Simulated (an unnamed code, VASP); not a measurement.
# Ti5Te4 (I4/m (measured, COD) Ti5Te4, size series): VASP beside the unnamed code

Aim: how closely do two programs agree when they are given the same cell, functional and k mesh? Of the first pair: The structure shown is the start of the unnamed-code relaxation below; VASP solves that cell, so the two are compared at the walk's first step.

Program: the unnamed code. Level of theory: plane waves, with VASP 6.6.1 beside it; RPBE. Results are calculated unless marked as measured.

### Step 1. The structure

The cell holds 36 atoms: 20 Ti and 16 Te. Its edges and angles: a = 10.164 Å, b = 10.164 Å, c = 7.544 Å, α = 90.0°, β = 90.0°, γ = 90.0°. It derives from Ti5Te4 (I4/m (measured, COD)), repeated 1×1×2. As first built, before any earlier steps moved the atoms or strained the cell (in the runner's words): I4/m (measured, COD) Ti5Te4 (cell 10.16, 10.16, 3.772, 90, 90, 90), 1 x 1 x 2 conventional cells; every coordinate displaced by a Gaussian of 0.05 A.

### Step 2. The unnamed code: relaxation, RPBE

The unnamed code runs on its default PAW (the set named soft_2) files.

The two programs are compared at the cell with which this relaxation starts, whose forces are those of its first step.

input.yaml reads:

```yaml
crystal:
  lattice:
    - [10.164, 0.0, 0.0]
    - [0.0, 10.164, 0.0]
    - [0.0, 0.0, 7.544]
  atoms:
    - { symbol: Ti, position: [0.99944, 0.00077, 0.99977] }
    - { symbol: Ti, position: [0.50951, 0.50287, 0.25408] }
    - { symbol: Ti, position: [0.31763, 0.62216, 0.99666] }
    - { symbol: Ti, position: [0.68054, 0.37745, 0.98716] }
    - { symbol: Ti, position: [0.37932, 0.31591, 0.99577] }
    - { symbol: Ti, position: [0.61609, 0.6824, 0.0105] }
    - { symbol: Ti, position: [0.80957, 0.12225, 0.23277] }
    - { symbol: Ti, position: [0.19093, 0.88187, 0.25108] }
    - { symbol: Ti, position: [0.87777, 0.81224, 0.24963] }
    - { symbol: Ti, position: [0.12395, 0.1779, 0.25406] }
    - { symbol: Te, position: [0.06174, 0.71875, 0.99878] }
    - { symbol: Te, position: [0.94532, 0.27977, 0.99528] }
    - { symbol: Te, position: [0.27764, 0.05153, 0.01108] }
    - { symbol: Te, position: [0.71871, 0.93516, 0.00206] }
    - { symbol: Te, position: [0.55961, 0.2174, 0.23118] }
    - { symbol: Te, position: [0.43445, 0.78801, 0.24493] }
    - { symbol: Te, position: [0.77981, 0.55921, 0.25355] }
    - { symbol: Te, position: [0.2209, 0.44395, 0.2557] }
    - { symbol: Ti, position: [0.00026, 0.99573, 0.49589] }
    - { symbol: Ti, position: [0.50513, 0.50912, 0.75528] }
    - { symbol: Ti, position: [0.31383, 0.62449, 0.50252] }
    - { symbol: Ti, position: [0.69276, 0.37612, 0.5039] }
    - { symbol: Ti, position: [0.38097, 0.30476, 0.49891] }
    - { symbol: Ti, position: [0.62991, 0.6821, 0.5063] }
    - { symbol: Ti, position: [0.81512, 0.12157, 0.74578] }
    - { symbol: Ti, position: [0.18675, 0.87405, 0.74408] }
    - { symbol: Ti, position: [0.88651, 0.81305, 0.75919] }
    - { symbol: Ti, position: [0.11889, 0.18417, 0.75121] }
    - { symbol: Te, position: [0.05803, 0.72736, 0.49263] }
    - { symbol: Te, position: [0.94279, 0.28301, 0.49367] }
    - { symbol: Te, position: [0.27982, 0.05736, 0.49533] }
    - { symbol: Te, position: [0.71875, 0.93438, 0.48941] }
    - { symbol: Te, position: [0.56375, 0.2271, 0.73991] }
    - { symbol: Te, position: [0.43954, 0.77648, 0.75651] }
    - { symbol: Te, position: [0.77921, 0.56345, 0.74619] }
    - { symbol: Te, position: [0.22648, 0.43855, 0.75306] }
kpoints:
  mp_grid: { grid: [1, 1, 2] }
hamiltonian:
  xc: rpbe
scf:
  occupations: { method: gaussian, width: 0.025 }
output:
  forces: true
relax:
  f_tol: 0.03
  max_steps: 135
  cell: {}
```

Run with:

```sh
> dft run input.yaml --threads 4 --pin off --max-ram 8192MiB --backend cpu --events-out ev --progress --plain --runs-dir out
```

Numbers of over 12 decimals in the logs are rounded to 6 here.

Log:

```text
Engine: dft, x86_64-unknown-linux-gnu
Pseudopotentials: kind: paw
Pseudopotential: Ti, paw, valence charge 12, recommended cutoff 420 eV (normal), Ti.paw
Pseudopotential: Te, paw, valence charge 16, recommended cutoff 420 eV (normal), Te.paw
Functional definition: RPBE
  parameter kappa = 0.804
  parameter beta = 0.066725
  exchange = rpbe_x(kappa = kappa, mu = beta*pi^2/3)
  correlation = pbe_c(beta = beta)
Crystal: 36 atoms, lattice volume = 779.347 Å³
Basis set: ecut = 420 eV, 15185 PW (Γ), exchange–correlation on 144×144×108 points (8 copies of the dense FFT grid, shifted against one another)
Bands: 298, of which v1, the nominal top of the filled ones, is band 248 counted from 1 (247 counted from 0)
Symmetry: 1 space group operations
Space group: P1 (ITA 1), of the structure as read, at distance tolerance 9.2e-5 Å
k-points: 2
Non-local potential: Ti, projectors of the file, l = 0: 3, l = 1: 2, l = 2: 3, l = 3: 1
Non-local potential: Te, projectors of the file, l = 0: 2, l = 1: 2, l = 2: 2, l = 3: 2
PAW form: soft (Blöchl's): semilocal exchange-correlation on the pseudo side does not see the compensation charge
PAW frozen core: Ti, regenerated for the run's functional, and the local potential with it (the file was generated under x = pbe(κ = 0.804, μ = 0.219515), c = pbe(β = 0.066725))
PAW frozen core: Te, regenerated for the run's functional, and the local potential with it (the file was generated under x = pbe(κ = 0.804, μ = 0.219515), c = pbe(β = 0.066725))
PAW one-centre angular grid: Ti, 590 points (default); XC on 64 Gauss nodes
PAW one-centre angular grid: Te, 590 points (default); XC on 64 Gauss nodes
Initial density: superposition of atomic densities (neutral atoms: chi_scale 0, normalization atom), corrected by the library's trained network
Initial wavefunctions: pseudopotential atomic-orbital guess
Functional: x = rpbe, c = pbe(β = 0.066725)
SCF iter   1: F=—  HF=-161924.399287 eV  |F-HF|=—  |Δ(HF+E_count)|=         —  Δρ=7.07e-3  dr2=6.72e-1  ethr=1.77e-3  ⟨swp⟩=7.0  Hψ=2280  notcnv=0  defer=36
preconditioner: auto → LDOS  [metal: Δε(μ)=0.008 eV  Ē_g=5.817 eV  σ=0.025 eV  W_gap=0.17  n_scr=198 (ndim 8)  ℏωp=17.6 eV  f_vac=0.021  D(μ)=91.41/eV (n_scr^D=1314)  β→1.0]
SCF iter   2: F=—  HF=-161924.367193 eV  |F-HF|=—  |Δ(HF+E_count)|=   3.21e-2  Δρ=3.38e-3  dr2=1.10e-1  ethr=1.35e-4  ⟨swp⟩=2.5  Hψ=962  notcnv=0  defer=79
SCF iter   3: F=—  HF=-161924.361012 eV  |F-HF|=—  |Δ(HF+E_count)|=   6.18e-3  Δρ=2.35e-3  dr2=1.03e-1  ethr=2.22e-5  ⟨swp⟩=2.0  Hψ=1018  notcnv=0  defer=79
SCF iter   4: F=—  HF=-161924.353929 eV  |F-HF|=—  |Δ(HF+E_count)|=   7.08e-3  Δρ=9.65e-4  dr2=1.37e-2  ethr=2.07e-5  ⟨swp⟩=2.0  Hψ=590  notcnv=0  defer=79
SCF iter   5: F=—  HF=-161924.353562 eV  |F-HF|=—  |Δ(HF+E_count)|=   3.67e-4  Δρ=4.78e-4  dr2=3.53e-3  ethr=2.75e-6  ⟨swp⟩=2.0  Hψ=576  notcnv=0  defer=79
SCF iter   6: F=—  HF=-161924.353459 eV  |F-HF|=—  |Δ(HF+E_count)|=   1.03e-4  Δρ=2.54e-4  dr2=1.08e-3  ethr=7.11e-7  ⟨swp⟩=2.0  Hψ=551  notcnv=0  defer=79
SCF iter   7: F=—  HF=-161924.353447 eV  |F-HF|=—  |Δ(HF+E_count)|=   1.17e-5  Δρ=1.49e-4  dr2=3.70e-4  ethr=2.17e-7  ⟨swp⟩=2.0  Hψ=548  notcnv=0  defer=79
SCF iter   8: F=—  HF=-161924.353440 eV  |F-HF|=—  |Δ(HF+E_count)|=   6.68e-6  Δρ=7.37e-5  dr2=9.61e-5  ethr=7.46e-8  ⟨swp⟩=2.0  Hψ=624  notcnv=0  defer=79
SCF iter   9: F=—  HF=-161924.353771 eV  |F-HF|=—  |Δ(HF+E_count)|=   3.31e-4  Δρ=3.51e-5  dr2=2.38e-5  ethr=1.94e-8  ⟨swp⟩=2.0  Hψ=638  notcnv=0  defer=79
SCF iter  10: F=—  HF=-161924.353771 eV  |F-HF|=—  |Δ(HF+E_count)|=   4.88e-8  Δρ=2.25e-5  dr2=9.33e-6  ethr=4.79e-9  ⟨swp⟩=2.0  Hψ=626  notcnv=0  defer=79
[...]
SCF iter  12: F=—  HF=-161924.353771 eV  |F-HF|=—  |Δ(HF+E_count)|=   1.04e-7  Δρ=6.19e-6  dr2=7.27e-7  ethr=6.28e-10  ⟨swp⟩=2.0  Hψ=598  notcnv=0  defer=79
SCF iter  13: F=—  HF=-161924.353771 eV  |F-HF|=—  |Δ(HF+E_count)|=   8.21e-9  Δρ=3.40e-6  dr2=2.20e-7  ethr=1.47e-10  ⟨swp⟩=2.0  Hψ=587  notcnv=0  defer=79
SCF iter  14: F=-161924.353771 eV  HF=-161924.353771 eV  |F-HF|=7.96e-8  |Δ(HF+E_count)|=   4.77e-9  Δρ=2.04e-6  dr2=8.96e-8  ethr=2.02e-11  ⟨swp⟩=3.5  Hψ=1333  notcnv=0
SCF 1 converged in 14 iterations: F = -161924.353771 eV  dr2 = 8.96e-8
  greatest PAW one-centre occupation: 0.999 electrons in one spin orbital (limit 2), on the Ti atom at site 1 (counted from 0), in its partial waves of l = 0
relax step   1: F+E_penalty+E_count = -161924.35377062 eV  Δ(F+E_penalty+E_count) = +0.000e0 eV  max|allowed force component| = 1.280e0 eV/Å  Δτ_max = 0.0000 Å  P = +3.586 GPa  Ω = 779.347 Å³  (14 SCF iters, dr2 threshold 1.00e-7 eV, accepted)
Crystal: 36 atoms, lattice volume = 820.749 Å³
[...]
Initial wavefunctions: pseudopotential atomic-orbital guess (no wavefunctions were taken with the density)
iter 1 solved again at ethr=2.42e-7 eV; its pass at ethr=3.10e-3 eV (dr2=1.20e-3 eV) is discarded
SCF iter   1: F=—  HF=-161925.684864 eV  |F-HF|=—  |Δ(HF+E_count)|=         —  Δρ=2.10e-4  dr2=8.50e-6  ethr=2.42e-7  ⟨swp⟩=4.0  Hψ=3848  notcnv=0
preconditioner: auto → LDOS  [metal: Δε(μ)=0.004 eV  Ē_g=5.683 eV  σ=0.025 eV  W_gap=0.09  n_scr=202 (ndim 8)  ℏωp=17.5 eV  f_vac=0.018  D(μ)=55.16/eV (n_scr^D=596)  β→1.0]
[...]
basis re-selected at this cell: Δ(F+E_penalty+E_count) = -2.747e-3 eV, ΔP = -0.005 GPa vs the last step (what re-selecting the basis moved, of the pressure what is left beyond the Pulay correction that the steps carried, after the strain that the cell walked since its last selection, with what the two solves' SCF thresholds leave and, on support functions, any second-order correction that the steps lacked; it is no m [...]
SCF converged after 6 iterations
Free energy (F): -161925.689381 eV
Harris-Foulkes:  -161925.689381 eV  (|F-HF|=5.82e-11)
Internal energy: -161925.672168 eV  (E = F + TS)
E sigma→0 (E₀):  -161925.680775 eV
Entropy (-TS):   -0.017213 eV (-0.478 meV/atom)
Fermi energy:    12.805457 eV
--- Per-component energies (eV) ---
  E_band       = -6738.273433
  E_kinetic    = 8346.139398
  E_local      = -36263.177485  (includes V_loc(G=0)·N_el)
  E_nonlocal   = -4810.752178
  E_hartree    = 19807.712533
  E_xc         = -3953.168800
  E_vxc        = -4117.193090  (∫ρ·V_xc dr)
  E_paw        = -95795.988699  (= ΣΔE_a)
  E_vpaw       = -9508.716465  (= ΣTr[D̂ρ^β])
  E_aug_tail   = -0.000300  (compensation charges beyond the density's cutoff)
  E_ewald      = -49254.767491
  E_core_change = -1.669146  (= ΣΔE_core)
  E_smearing   = -0.017213  (= −TS)
  E_closure    = -0.000000  (closes the sum)
  Σ components = -161925.689381   (vs F -161925.689381, Δ=0.00e0)
--- Forces (eV/Å), atoms counted from 1 ---
  atom   1  Ti    -0.00111127    -0.00006256     0.00107005
  atom   2  Ti     0.00140807    -0.00066713    -0.00047922
  atom   3  Ti    -0.01330902    -0.01622336     0.00116965
  atom   4  Ti     0.01054249     0.01409762    -0.00104351
  atom   5  Ti    -0.02810651    -0.00025076     0.00092976
  atom   6  Ti     0.02508247    -0.00708389     0.00061346
  atom   7  Ti     0.00334847    -0.00641318    -0.00051865
  atom   8  Ti     0.00110937     0.00779584    -0.00129407
  atom   9  Ti    -0.01645518     0.00238367     0.00050669
  atom  10  Ti     0.01798134     0.00428352    -0.00262021
  atom  11  Te     0.00621506    -0.00986272    -0.00040810
  atom  12  Te    -0.00499774     0.00986733     0.00079932
  atom  13  Te    -0.00342466     0.00513562     0.00130085
  atom  14  Te     0.00308062    -0.00584947    -0.00157609
  atom  15  Te     0.00270464    -0.00617856     0.00040558
  atom  16  Te    -0.00458511     0.00529873    -0.00049191
  atom  17  Te    -0.00231905     0.00435705     0.00194936
  atom  18  Te     0.00212419    -0.00428814    -0.00129870
  atom  19  Ti     0.00335951    -0.00066525    -0.00058486
  atom  20  Ti    -0.00272319     0.00056748     0.00013607
  atom  21  Ti    -0.00753264    -0.01444103    -0.00016129
  atom  22  Ti     0.01410497     0.01541108     0.00128349
  atom  23  Ti    -0.02896527     0.00425154    -0.00101261
  atom  24  Ti     0.02835772     0.00092139     0.00007672
[...]
atom  29  Te     0.00419047    -0.00899558    -0.00060949
  atom  30  Te    -0.00602317     0.00957649     0.00072525
  atom  31  Te    -0.00430103     0.00537507    -0.00034140
  atom  32  Te     0.00322045    -0.00585307     0.00138841
  atom  33  Te     0.00468346    -0.00657391    -0.00044132
  atom  34  Te    -0.00367265     0.00519124     0.00008485
  atom  35  Te    -0.00111254     0.00385427    -0.00274356
  atom  36  Te     0.00246542    -0.00329612     0.00127843
  max |Σ_I F_I| component: 1.21e-6 eV/Å
--- Stress (GPa, compression-positive) ---
        0.017602       0.021628      -0.001009
        0.021628      -0.021107       0.000374
       -0.001009       0.000374       0.034716
  P = ⅓ Tr σ = 0.0104 GPa (0.104 kbar)
--- Relaxed structure (7 steps of the walk, 6 accepted, 1 SCFs on fresh bases) ---
  F+E_penalty+E_count = -161925.68938135 eV   max|allowed force component| = 2.897e-2 eV/Å   (the final SCF, on the basis selected at the relaxed cell)
  cell:  # Å, volume = 794.8810 Å³
    - [10.278206, -0.00217023, 7.675187104285499e-5]
    - [-0.00217023, 10.201351, -3.509063242009472e-8]
    - [5.696734702354369e-5, -2.604523130432847e-8, 7.581011]
  atoms:
    - { symbol: Ti, position: [1.001126, -0.000589804, 0.998619] }
    - { symbol: Ti, position: [0.501169, 0.499585, 0.248704] }
    - { symbol: Ti, position: [0.316128, 0.628784, 0.998687] }
    - { symbol: Ti, position: [0.686391, 0.370164, 0.998796] }
    - { symbol: Ti, position: [0.376822, 0.313774, 0.998526] }
    - { symbol: Ti, position: [0.625703, 0.685802, -0.00114701] }
    - { symbol: Ti, position: [0.815362, 0.128394, 0.248748] }
    - { symbol: Ti, position: [0.186712, 0.870729, 0.248751] }
    - { symbol: Ti, position: [0.876189, 0.813586, 0.248470] }
    - { symbol: Ti, position: [0.125964, 0.185041, 0.249004] }
    - { symbol: Te, position: [0.056989, 0.715689, 0.998715] }
    - { symbol: Te, position: [0.945392, 0.283175, 0.998714] }
    - { symbol: Te, position: [0.281944, 0.055666, -0.00143127] }
    - { symbol: Te, position: [0.720198, 0.943544, -0.00113337] }
    - { symbol: Te, position: [0.556777, 0.215235, 0.248714] }
    - { symbol: Te, position: [0.445452, 0.783882, 0.248712] }
    - { symbol: Te, position: [0.781694, 0.555472, 0.248507] }
    - { symbol: Te, position: [0.220729, 0.443439, 0.248908] }
    - { symbol: Ti, position: [0.00113962, 0.999611, 0.498800] }
    - { symbol: Ti, position: [0.501159, 0.499454, 0.748739] }
    - { symbol: Ti, position: [0.315868, 0.628909, 0.498734] }
    - { symbol: Ti, position: [0.686140, 0.370293, 0.498632] }
    - { symbol: Ti, position: [0.376686, 0.313324, 0.498913] }
    - { symbol: Ti, position: [0.625500, 0.685261, 0.498570] }
    - { symbol: Ti, position: [0.815628, 0.128242, 0.748693] }
    - { symbol: Ti, position: [0.186954, 0.870589, 0.748694] }
    - { symbol: Ti, position: [0.876226, 0.813849, 0.748959] }
    - { symbol: Ti, position: [0.126129, 0.185439, 0.748447] }
    - { symbol: Te, position: [0.056889, 0.715807, 0.498744] }
    - { symbol: Te, position: [0.945300, 0.283358, 0.498700] }
    - { symbol: Te, position: [0.282132, 0.055507, 0.498854] }
    - { symbol: Te, position: [0.720329, 0.943358, 0.498574] }
    - { symbol: Te, position: [0.556888, 0.215176, 0.748718] }
    - { symbol: Te, position: [0.445530, 0.783796, 0.748719] }
    - { symbol: Te, position: [0.781571, 0.555535, 0.748933] }
    - { symbol: Te, position: [0.220618, 0.443572, 0.748528] }
```

Run time: 63 s. Hardware: 4 threads of Intel Xeon 6975P-C (Granite Rapids), shared host.

### Step 3. VASP: single point, RPBE, start cell, pair 1

The same cell, functional, mesh and smearing now go to VASP, with its own data sets.

Lines of VASP's logs that name or quote its potential files are left out.

INCAR reads:

```
SYSTEM = Ti5Te4
PREC = Accurate
ENCUT = 400
EDIFF = 1E-06
NELM = 120
ISMEAR = 0
SIGMA = 0.025
LREAL = Auto
ALGO = Normal
GGA = RP
NBANDS = 196
LASPH = .TRUE.
LORBIT = 11
LWAVE = .FALSE.
LCHARG = .FALSE.
ISIF = 2
GGA_COMPAT = .FALSE.
KPAR = 2
```

POSCAR reads:

```
Ti5Te4
1.0
   10.1640000000      0.0000000000      0.0000000000
    0.0000000000     10.1640000000      0.0000000000
    0.0000000000      0.0000000000      7.5440000000
Ti Te
20 16
Direct
    0.9994391972      0.0007674144      0.9997746554
    0.5095139709      0.5028728847      0.2540827147
    0.3176308540      0.6221566312      0.9966595970
    0.6805391578      0.3774498229      0.9871553552
    0.3793191657      0.3159090909      0.9957714740
    0.6160861865      0.6823986619      0.0104984093
    0.8095730028      0.1222451791      0.2327677625
    0.1909287682      0.8818673750      0.2510737010
    0.8777744982      0.8122392759      0.2496288441
    0.1239472649      0.1779024006      0.2540562036
    0.0002558048      0.9957300275      0.4958907741
    0.5051259347      0.5091204250      0.7552757158
    0.3138331366      0.6244883904      0.5025185578
    0.6927587564      0.3761216057      0.5038971368
    0.3809720582      0.3047619048      0.4989130435
    0.6299094845      0.6821035026      0.5062963945
    0.8151219992      0.1215663125      0.7457847296
    0.1867473436      0.8740456513      0.7440747614
    0.8865112161      0.8130460449      0.7591861082
    0.1188902007      0.1841696183      0.7512062566
    0.0617375049      0.7187524597      0.9987804878
    0.9453168044      0.2797717434      0.9952810180
    0.2776367572      0.0515348288      0.0110816543
    0.7187131051      0.9351633215      0.0020546129
    0.5596123573      0.2174045651      0.2311770944
    0.4344549390      0.7880066903      0.2449363733
    0.7798110980      0.5592089728      0.2535524920
    0.2208972845      0.4439492326      0.2556998940
    0.0580283353      0.7273612751      0.4926299046
    0.9427882723      0.2830086580      0.4936638388
    0.2798209366      0.0573593074      0.4953340403
    0.7187524597      0.9343762298      0.4894088017
    0.5637544274      0.2270956316      0.7399125133
    0.4395415191      0.7764757969      0.7565084836
    0.7792109406      0.5634494294      0.7461956522
    0.2264757969      0.4385478158      0.7530620361
```

KPOINTS reads:

```
Automatic mesh
0
Gamma
1 1 2
0 0 0
```

Potentials, in the order of the species: Ti_sv and Te (PBE family, release 64).

Run with:

```sh
> mpirun -np 4 vasp_std
```

Log:

```text
[banner, memory and clock lines left out]
running    4 mpi-ranks, on    1 nodes
[...]
|                                                                             |
|               ----> ADVICE to this user running VASP <----                  |
|                                                                             |
|     You enforced a specific xc type in the INCAR file but a different       |
|     [... a line on the potential file left out ...]
|     I HOPE YOU KNOW WHAT YOU ARE DOING!                                     |
|                                                                             |

 LDA part: xc-table for (Slater+PW92), standard interpolation
 POSCAR, INCAR and KPOINTS ok, starting setup
[...]
entering main loop
       N       E                     dE             d eps       ncg     rms          rms(c)
DAV:   1     0.413268868440E+04    0.41327E+04   -0.13584E+05   784   0.155E+03
DAV:   2     0.447534477534E+03   -0.36852E+04   -0.35923E+04   784   0.524E+02
DAV:   3    -0.146495027467E+03   -0.59403E+03   -0.57749E+03  1160   0.184E+02
DAV:   4    -0.229839867561E+03   -0.83345E+02   -0.82178E+02  1144   0.596E+01
[...]
DAV:  27    -0.215793165645E+03   -0.17598E-05   -0.88321E-06   792   0.138E-02    0.699E-03
DAV:  28    -0.215793167652E+03   -0.20073E-05   -0.49231E-06   728   0.979E-03    0.315E-03
DAV:  29    -0.215793167968E+03   -0.31641E-06   -0.11284E-06   552   0.585E-03
   1 F= -.21579317E+03 E0= -.21577470E+03  d E =-.369363E-01
```

OUTCAR, selected parts (step 3):

```text
  Total       17.7420015     15.6879028     14.3998272     -0.9120454     -1.8947975      0.4234300
  in kB       36.4739000     32.2510962     29.6030782     -1.8749774     -3.8953133      0.8704848
  external PRESSURE =      32.7760248 kB  Pullay stress =       0.0000000 kB

 POSITION                                       TOTAL-FORCE (eV/Angst)
 -----------------------------------------------------------------------------------
     10.15830      0.00780      7.54230        -0.089690     -0.336930     -0.001780
      5.17870      5.11120      1.91680        -1.063652     -0.202916      0.137214
      3.22840      6.32360      7.51880        -0.337177     -0.031655      0.445975
      6.91700      3.83640      7.44710         0.714204      0.183614      0.531871
      3.85540      3.21090      7.51210        -0.106635     -0.216752      0.304735
      6.26190      6.93590      0.07920         0.382730      0.170372     -0.335255
      8.22850      1.24250      1.75600         0.407811      0.157793      0.694785
      1.94060      8.96330      1.89410        -0.713247     -0.683077      0.078114
      8.92170      8.25560      1.88320        -0.061052      0.048169     -0.520916
      1.25980      1.80820      1.91660        -0.188093      0.708734     -0.391069
      0.00260     10.12060      3.74100        -0.263508      0.712182      0.056829
      5.13410      5.17470      5.69780        -0.408662     -0.972049     -0.340371
      3.18980      6.34730      3.79100         0.201553      0.147542     -0.018520
      7.04120      3.82290      3.80140        -0.348277      0.041559     -0.548712
[...]
-----------------------------------------------------------------------------------
    total drift:                               -0.022552      0.013027     -0.039421

  FREE ENERGIE OF THE ION-ELECTRON SYSTEM (eV)
  ---------------------------------------------------
  free  energy   TOTEN  =      -215.7931679683 eV

  energy  without entropy=     -215.7562316207  energy(sigma->0) =     -215.77469979

[... 3 further parts left out ...]
[key lines of the parts left out:]
E-fermi :   8.9632
```

This run has no spin polarisation, so a moment on Ti, if there is one, isn't seen.

(Continued in part 2 of 2.)

[Lines on the potential files, build, host, timing and source positions are cut from VASP's logs without a mark.]

[Logs are printed without paths, hosts, clocks, repeated set-up lines and the standing remarks that a program may print on its own settings, such as how far it seeks lower states.]

[Hosts, paths, dates, database ids (printed as entryN), source tags and the programs' standing remarks are cut or masked in the printed files.]

[VASP runs that did not converge can be left out without a line of their own.]
